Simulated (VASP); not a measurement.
# TaS2: how cutoff and mesh change the relaxed cell, part 2 of 2

How far does the relaxed cell of TaS2 depend on cutoff and k mesh? The starting structure is a cell with measured lattice constants from the literature and the atomic positions of a computed structure of the Materials Project. The first relaxation on each setting starts from this cell expanded by 3 % in volume.

VASP 6.6.1.

Results so far: reference 18.86 Å³ an atom; a cutoff of 260 eV 18.20 Å³ an atom; a 7×7×4 mesh 18.58 Å³ an atom.

## (5) Relaxation with a cutoff of 600 eV

Level of this step: PBEsol; plane waves and PAW (Ta_pv, S) (VASP).

Against step 2 the input has ENCUT = 600. This run starts from the cell of an earlier relaxation, which isn't shown; the restart sets up the plane waves anew.

Input file INCAR:

```
SYSTEM = TaS2
PREC = Accurate
ENCUT = 600
EDIFF = 1E-06
NELM = 100
ISMEAR = 1
SIGMA = 0.15
LREAL = .FALSE.
ALGO = Normal
GGA = PS
NBANDS = 17
LASPH = .TRUE.
LORBIT = 11
LWAVE = .FALSE.
LCHARG = .FALSE.
KPAR = 4
IBRION = 2
NSW = 50
ISIF = 3
EDIFFG = -0.006
```

Input file POSCAR:

```
TaS2
1.0
    3.3178680750      0.0000000000      0.0000000000
   -1.6589340376      2.8733580394      0.0000000000
    0.0000000000      0.0000000000      5.9388218306
Ta S
1 2
Direct
    0.0000000000      0.0000000000      0.0000000000
    0.3333333333      0.6666666667      0.2596768237
    0.6666666667      0.3333333333      0.7403231763
```

Input file KPOINTS:

```
Automatic mesh
0
Gamma
12 12 6
0 0 0
```

Potentials, in the order of the species: Ta_pv and S (PBE family, release 64).

Command:

```bash
mpirun -np 4 vasp_std
```

Log:

```text
[... set-up lines as in an earlier step ...]
 entering main loop
       N       E                     dE             d eps       ncg     rms          rms(c)
DAV:   1     0.158547752570E+03    0.15855E+03   -0.12504E+04  3400   0.137E+03
DAV:   2    -0.192242385317E+02   -0.17777E+03   -0.17481E+03  4435   0.318E+02
DAV:   3    -0.259441674988E+02   -0.67199E+01   -0.66831E+01  4555   0.582E+01
DAV:   4    -0.260179073516E+02   -0.73740E-01   -0.73683E-01  4534   0.662E+00
[...]
DAV:  12    -0.245779611455E+02   -0.12722E-04   -0.35299E-05  4331   0.452E-02    0.130E-02
DAV:  13    -0.245779603318E+02    0.81370E-06   -0.12358E-05  4137   0.236E-02    0.390E-03
DAV:  14    -0.245779604336E+02   -0.10183E-06   -0.87405E-07  2163   0.689E-03
   1 F= -.24577960E+02 E0= -.24577917E+02  d E =-.245780E+02
[...]
reached required accuracy - stopping structural energy minimisation
```

Run time: 12 s. Hardware: 4 MPI ranks of Intel Xeon 6975P-C (Granite Rapids), shared host; peak memory 1 GiB; 47 s of CPU time.

OUTCAR, selected parts (step 5):

```text
  Total        0.0124322      0.0124322      0.0137191     -0.0000000      0.0000000      0.0000000
  in kB        0.3518121      0.3518121      0.3882293     -0.0000000      0.0000000      0.0000000
  external PRESSURE =       0.3639512 kB  Pullay stress =       0.0000000 kB

 POSITION                                       TOTAL-FORCE (eV/Angst)
 -----------------------------------------------------------------------------------
      0.00000      0.00000      0.00000        -0.000000      0.000000      0.000000
     -0.00000      1.91557      1.54217         0.000000      0.000000     -0.000183
      1.65893      0.95779      4.39665        -0.000000     -0.000000      0.000183
 -----------------------------------------------------------------------------------
    total drift:                               -0.000000     -0.000000     -0.000000

  FREE ENERGIE OF THE ION-ELECTRON SYSTEM (eV)
  ---------------------------------------------------
  free  energy   TOTEN  =       -24.5779604336 eV

  energy  without entropy=      -24.5778290482  energy(sigma->0) =      -24.57791664

[... 2 parts as in an earlier step ...]

[... 2 further parts left out ...]
[key lines of the parts left out:]
E-fermi :   5.5744
```

With a cutoff of 600 eV the cell ends at 18.872 Å³ an atom, +0.07 % from the reference.

## (6) Relaxation with an 18×18×10 mesh

Against step 2 the input has an 18×18×10 mesh. This run starts from the cell of an earlier relaxation, which isn't shown; the restart sets up the plane waves anew.

Changes to INCAR since step 5:

```diff
@@ -2,3 +2,3 @@
 PREC = Accurate
-ENCUT = 600
+ENCUT = 450
 EDIFF = 1E-06
```

Input file POSCAR:

```
TaS2
1.0
    3.3184252100      0.0000000000      0.0000000000
   -1.6592126051      2.8738405325      0.0000000000
    0.0000000000      0.0000000000      5.9428042010
Ta S
1 2
Direct
    0.0000000000      0.0000000000      0.0000000000
    0.3333333333      0.6666666667      0.2593975906
    0.6666666667      0.3333333333      0.7406024094
```

Input file KPOINTS:

```
Automatic mesh
0
Gamma
18 18 10
0 0 0
```

Command:

```bash
mpirun -np 4 vasp_std
```

Log:

```text
[... set-up lines as in an earlier step ...]
 entering main loop
       N       E                     dE             d eps       ncg     rms          rms(c)
DAV:   1     0.135774882198E+03    0.13577E+03   -0.10783E+04 11252   0.109E+03
DAV:   2    -0.202608052227E+02   -0.15604E+03   -0.15347E+03 14602   0.282E+02
DAV:   3    -0.259569029921E+02   -0.56961E+01   -0.56538E+01 14963   0.527E+01
DAV:   4    -0.260181953700E+02   -0.61292E-01   -0.61248E-01 15057   0.595E+00
[...]
DAV:  12    -0.245750598683E+02   -0.12462E-04   -0.39896E-05 14108   0.473E-02    0.131E-02
DAV:  13    -0.245750584531E+02    0.14152E-05   -0.14483E-05 13848   0.253E-02    0.391E-03
DAV:  14    -0.245750585403E+02   -0.87209E-07   -0.10030E-06  7392   0.728E-03
   1 F= -.24575059E+02 E0= -.24574878E+02  d E =-.245751E+02
[...]
reached required accuracy - stopping structural energy minimisation
```

Run time: 21 s. Hardware: 4 MPI ranks; peak memory 1.4 GiB.

Parts of OUTCAR (step 6):

```text
  Total        0.0028653      0.0028653     -0.0030941     -0.0000000      0.0000000      0.0000000
  in kB        0.0810027      0.0810027     -0.0874693     -0.0000000      0.0000000      0.0000000
  external PRESSURE =       0.0248454 kB  Pullay stress =       0.0000000 kB

 POSITION                                       TOTAL-FORCE (eV/Angst)
 -----------------------------------------------------------------------------------
      0.00000      0.00000      0.00000         0.000000     -0.000000      0.000000
     -0.00000      1.91589      1.54155         0.000000      0.000000      0.001072
      1.65921      0.95795      4.40126        -0.000000     -0.000000     -0.001072
 -----------------------------------------------------------------------------------
    total drift:                               -0.000000     -0.000000     -0.000000

  FREE ENERGIE OF THE ION-ELECTRON SYSTEM (eV)
  ---------------------------------------------------
  free  energy   TOTEN  =       -24.5750585403 eV

  energy  without entropy=      -24.5745160853  energy(sigma->0) =      -24.57487772

[... 1 part as in an earlier step ...]

[... 3 further parts left out ...]
[key lines of the parts left out:]
E-fermi :   5.5727
```

With an 18×18×10 mesh the cell ends at 18.891 Å³ an atom, +0.17 % from the reference.

## (7) Comparison

```csv
run,volume (Å³/atom),change (%),pressure left (GPa),core minutes
reference,18.859,-,0.0,5.23
a cutoff of 260 eV,18.2,-3.5,0.0,3.8
a 7×7×4 mesh,18.579,-1.48,0.0,2.76
a cutoff of 600 eV,18.872,0.07,0.04,12.0
an 18×18×10 mesh,18.891,0.17,0.0,14.3
```

Core minutes are wall time times ranks, summed over the relaxations behind a row (those for a bulk modulus apart), on shared hosts.

## (8) Summary of results

| Property | Result |
| --- | --- |
| volume of the reference | 18.86 Å³/atom |
| volume against the reference, a cutoff of 260 eV | -3.50 % |
| volume against the reference, a 7×7×4 mesh | -1.48 % |
| volume against the reference, a cutoff of 600 eV | +0.07 % |
| volume against the reference, an 18×18×10 mesh | +0.17 % |

**Reading.** The volume moves most with a cutoff of 260 eV: -3.50 %, a by -0.5 % and c by -2.6 % against the reference (450 eV, 12×12×6 mesh). On finer settings it changes by +0.07 % with a cutoff of 600 eV and +0.17 % with an 18×18×10 mesh. The relaxations stop with up to 0.04 GPa left, which at a bulk modulus of 50 GPa, to name a scale, is 0.07 % of the volume, and more along a soft axis. That understates it: a restart alone still moved the volume by up to 0.6 %. The bonds form layers, and no dispersion term is on, so the spacing between them is unreliable throughout. A cell that shrinks at the lower cutoff is the usual mark of Pulay stress, the error that a plane-wave basis makes when it is kept while the volume changes. Further runs on this material are not shown.

[Lines on the potential files, build, host, timing and source positions are cut from VASP's logs without a mark.]

[Logs are printed without paths, hosts, clocks, repeated set-up lines and the standing remarks that a program may print on its own settings, such as how far it seeks lower states.]

[Hosts, paths, dates, database ids (printed as entryN), source tags and the programs' standing remarks are cut or masked in the printed files.]
